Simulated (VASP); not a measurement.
# TiSi12N16 (a cell with a defect) in VASP: notebook, part 2 of 2

VASP 6.6.1.

### Step 4. Single point, HSE06

Input file POSCAR:

```
TiSi12N16
1.0
    7.6633883300      0.0000000000      0.0000000000
   -3.8316941700      6.6366889800      0.0000000000
    0.0000000000      0.0000000000      5.8522780000
Si N Ti
12 16 1
Direct
    0.2254321400      0.8249803900      0.3743683600
    0.4070817700      0.2320450600      0.1318710100
    0.8222759200      0.5887588800      0.1276794700
    0.1758306900      0.4181363100      0.3774851300
    0.5940686200      0.7664355500      0.3750605100
    0.7729923200      0.1750219500      0.1296391200
    0.2349952800      0.8139346900      0.8742067600
    0.4016865300      0.2296270100      0.6216330200
    0.8212393300      0.5838546700      0.6233335200
    0.1511114100      0.3807929200      0.8800439500
    0.5865923700      0.7581877800      0.8749503500
    0.7698657600      0.1732454200      0.6231732400
    0.3372423500      0.6760576600      0.3756500500
    0.6633589200      0.3272828600      0.1291576900
    0.9647592500      0.6695279300      0.3757300300
    0.2902209900      0.9668952100      0.1185483200
    0.6620436300      0.6901069300      0.1246924700
    0.3326325900      0.3086204200      0.3753782200
    0.0267759400      0.3580388800      0.1401819200
    0.7006786300      0.0269898200      0.3756341900
    0.3279868400      0.6531276100      0.8733805500
    0.6598832500      0.3245791800      0.6268583800
    0.9642322900      0.6679871500      0.8756874300
    0.2895780400      0.9657760500      0.6302748800
    0.6679007200      0.6941341800      0.6254635500
    0.3270061300      0.2921680400      0.8784635400
    0.0265304800      0.3495291400      0.6168319700
    0.7193267500      0.0272139700      0.8761593100
    0.0426378600      0.0116820800     -0.1331714500
```

Input file INCAR.step1:

```
SYSTEM = TiSi12N16
PREC = Accurate
ENCUT = 520
EDIFF = 1E-5
ISMEAR = -1
SIGMA = 0.01
LREAL = Auto
LASPH = .True.
NELM = 120
ALGO = Normal
ISIF = 2
LWAVE = .True.
LCHARG = .False.
NBANDS = 90
GGA = PE
GGA_COMPAT = .False.
ISYM = -1
```

Input file INCAR.step2:

```
SYSTEM = TiSi12N16
PREC = Accurate
ENCUT = 520
EDIFF = 1E-6
ISMEAR = -1
SIGMA = 0.01
LREAL = Auto
LASPH = .True.
NELM = 120
ALGO = Normal
ISIF = 2
LWAVE = .False.
LCHARG = .False.
GGA = PE
LHFCALC = .True.
HFSCREEN = 0.2079
PRECFOCK = Fast
NBANDS = 90
ISTART = 1
GGA_COMPAT = .False.
ISYM = -1
```

Input file KPOINTS:

```
explicit points
1
Reciprocal
  0.25000000   0.25000000   0.25000000 1
```

Potentials or basis: VASP PAW PBE potentials, release 64 (Si, N, Ti_sv).

Command:

```bash
$ cat potpaw_PBE.64/Si/POTCAR potpaw_PBE.64/N/POTCAR potpaw_PBE.64/Ti_sv/POTCAR > POTCAR
$ cp INCAR.step1 INCAR
$ mpirun -np 1 vasp_std > vasp.out
$ cp INCAR.step2 INCAR
$ mpirun -np 1 vasp_std > vasp.out
```

OUTCAR:

```text
SYSTEM = TiSi12N16
   PREC = Accurate
   ENCUT = 520
   EDIFF = 1E-6
   ISMEAR = -1
   LREAL = Auto
   LASPH = .True.
   NELM = 120
   ISIF = 2
   GGA = PE
   LHFCALC = .True.
   HFSCREEN = 0.2079
   PRECFOCK = Fast
   ISTART = 1
   ISYM = -1

 ion  position               nearest neighbor table
   1  0.225  0.825  0.374-  13 1.74  15 1.74  24 1.77  16 1.77   7 2.93   7 2.93   4 2.95   3 3.05
                             2 3.06   8 3.06   9 3.07   5 3.07
   2  0.407  0.232  0.132-  14 1.72  18 1.74  26 1.75  16 1.77   8 2.87  29 2.89   3 2.98   8 2.99
                             6 3.05   1 3.06  10 3.09   4 3.13
[... 302 lines left out ...]
  Total       -8.4090642     -7.4142937     -6.1056134      0.5964547     -0.3477143     -0.3285722
  in kB      -45.2648414    -39.9101282    -32.8656810      3.2106341     -1.8716985     -1.7686591
  external PRESSURE =     -39.3468835 kB  Pullay stress =       0.0000000 kB

 VOLUME and BASIS-vectors are now :
 -----------------------------------------------------------------------------
  energy-cutoff  :      520.00
  volume of cell :      297.64
      direct lattice vectors                 reciprocal lattice vectors
     7.663388330  0.000000000  0.000000000     0.130490582  0.075338772  0.000000000
    -3.831694170  6.636688980  0.000000000     0.000000000  0.150677545  0.000000000
     0.000000000  0.000000000  5.852278000     0.000000000  0.000000000  0.170873632

 POSITION                                       TOTAL-FORCE (eV/Angst)
 -----------------------------------------------------------------------------------
     -1.43350      5.47514      2.19091        -0.004666     -0.066166      0.001175
      2.23050      1.54001      0.77175         0.011899     -0.014051     -0.153897
      4.04548      3.90741      0.74722        -0.045959     -0.079200     -0.009839
     -0.25471      2.77504      2.20915        -0.078295      0.016102      0.009803
      1.61583      5.08659      2.19496        -0.046404      0.035901      0.006354
      5.25311      1.16157      0.75868         0.009751      0.099119      0.064628
[... 21 lines left out ...]
      5.40820      0.18061      5.12753        -0.089040     -0.032845     -0.005157
      0.28199      0.07753      5.07292        -0.107106      0.202923      0.022742
 -----------------------------------------------------------------------------------
    total drift:                               -0.006945     -0.001183     -0.006060

  FREE ENERGIE OF THE ION-ELECTRON SYSTEM (eV)
  ---------------------------------------------------
  free  energy   TOTEN  =      -278.7025572005 eV

  energy  without entropy=     -278.7025572005  energy(sigma->0) =     -278.70255720
```

Wall time 4.1 min (1 thread of Intel Xeon 6975P-C (Granite Rapids), shared host); peak memory 0.57 GiB.

Results:

| Quantity | Value |
| --- | --- |
| Free energy | -278.7026 eV |
| Pressure | -3.9 GPa |
| Largest force | 0.231 eV/Å |

Forces in eV/Å, atoms in the order of the input:
```
Si  -0.005 -0.066  0.001
Si   0.012 -0.014 -0.154
Si  -0.046 -0.079 -0.010
Si  -0.078  0.016  0.010
Si  -0.046  0.036  0.006
Si   0.010  0.099  0.065
Si  -0.064 -0.062  0.006
Si   0.044  0.011  0.145
Si  -0.075  0.013  0.023
Si   0.069 -0.041 -0.017
Si  -0.031 -0.057 -0.001
Si   0.038  0.105 -0.066
N    0.001 -0.017 -0.001
N   -0.022  0.004 -0.011
N    0.000 -0.036  0.016
N    0.092 -0.016  0.079
N    0.012  0.039 -0.008
N    0.079 -0.087  0.034
N    0.071 -0.107 -0.024
N    0.007  0.054  0.003
N   -0.013  0.178  0.017
N    0.008  0.004 -0.020
N   -0.018 -0.058 -0.022
N    0.085 -0.024 -0.052
N   -0.035  0.011  0.004
N    0.082 -0.006 -0.038
N    0.022 -0.071 -0.004
N   -0.089 -0.033 -0.005
Ti  -0.107  0.203  0.023
```

Levels at points of the mesh, in eV from the Fermi level:
```csv
k point,band 67,band 68,band 69,band 70,band 71,band 72,band 73,band 74
"(0.25, 0.25, 0.25)",-5.12,-4.87,-0.56,-0.34,1.61,1.78,1.99,2.17
```

Caveat: the PAW data sets were made with another functional, which shifts forces and pressure a little.
